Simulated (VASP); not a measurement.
The system is CdSnTe2.

```
Cd Sn Te
1.0
     2.24199    1.29441    7.10762
    -2.24199    1.29441    7.10762
     0.00000   -2.58882    7.10762
Cd Sn Te
1 1 2
Direct
  0.00000 0.00000 0.00000
  0.50000 0.50000 0.50000
  0.74560 0.74560 0.74560
  0.25440 0.25440 0.25440
```

```yaml
Program: VASP 6.6.1
Task: relaxation of cell and atoms
Functional: LDA
Potentials_or_basis: VASP PAW LDA potentials, release 64 (Cd, Sn_d, Te)
Cutoff: 500 eV
k_mesh: 6 × 6 × 6
Occupations: fermi-dirac, width 0.05 eV
Spin: no spin polarisation
```

At the start: pressure -4.1 GPa; volume 30.94 Å³/atom.

**Question.** Where does the relaxation end?

**Answer.** Over 6 steps the energy falls by 39.0 meV/atom and the volume is 28.23 Å³/atom (-8.8 %); space group R-3m (No. 166, to 0.1 Å) before and after.

Step by step:
```csv
step,energy change (eV),largest force (eV/Å),pressure (GPa),volume (Å³)
1,0.0000,0.0689,-4.14,123.76
2,-0.1437,0.0197,1.44,109.98
3,-0.1557,0.0373,0.01,112.72
4,-0.1557,0.0385,-0.11,112.93
5,-0.1558,0.0285,-0.09,112.93
6,-0.1560,0.0011,-0.08,112.92
```

Final structure:
```yaml
crystal:
  lattice:
    - [2.17180, 1.25389, 6.91117]
    - [-2.17180, 1.25389, 6.91117]
    - [0.00000, -2.50778, 6.91117]
  atoms:
    - { symbol: Cd, position: [0.00000, 0.00000, 0.00000] }
    - { symbol: Sn, position: [0.50000, 0.50000, 0.50000] }
    - { symbol: Te, position: [0.74515, 0.74515, 0.74515] }
    - { symbol: Te, position: [0.25485, 0.25485, 0.25485] }
```

Timing: the LDA cell relaxation behind this (4 atoms in its input) needed 8.9 min of wall time on one MPI rank of Intel Xeon Platinum 8375C (Ice Lake). Launch command: `mpirun -np 1 vasp_std > vasp.out`. The host was shared, so the time is rough.
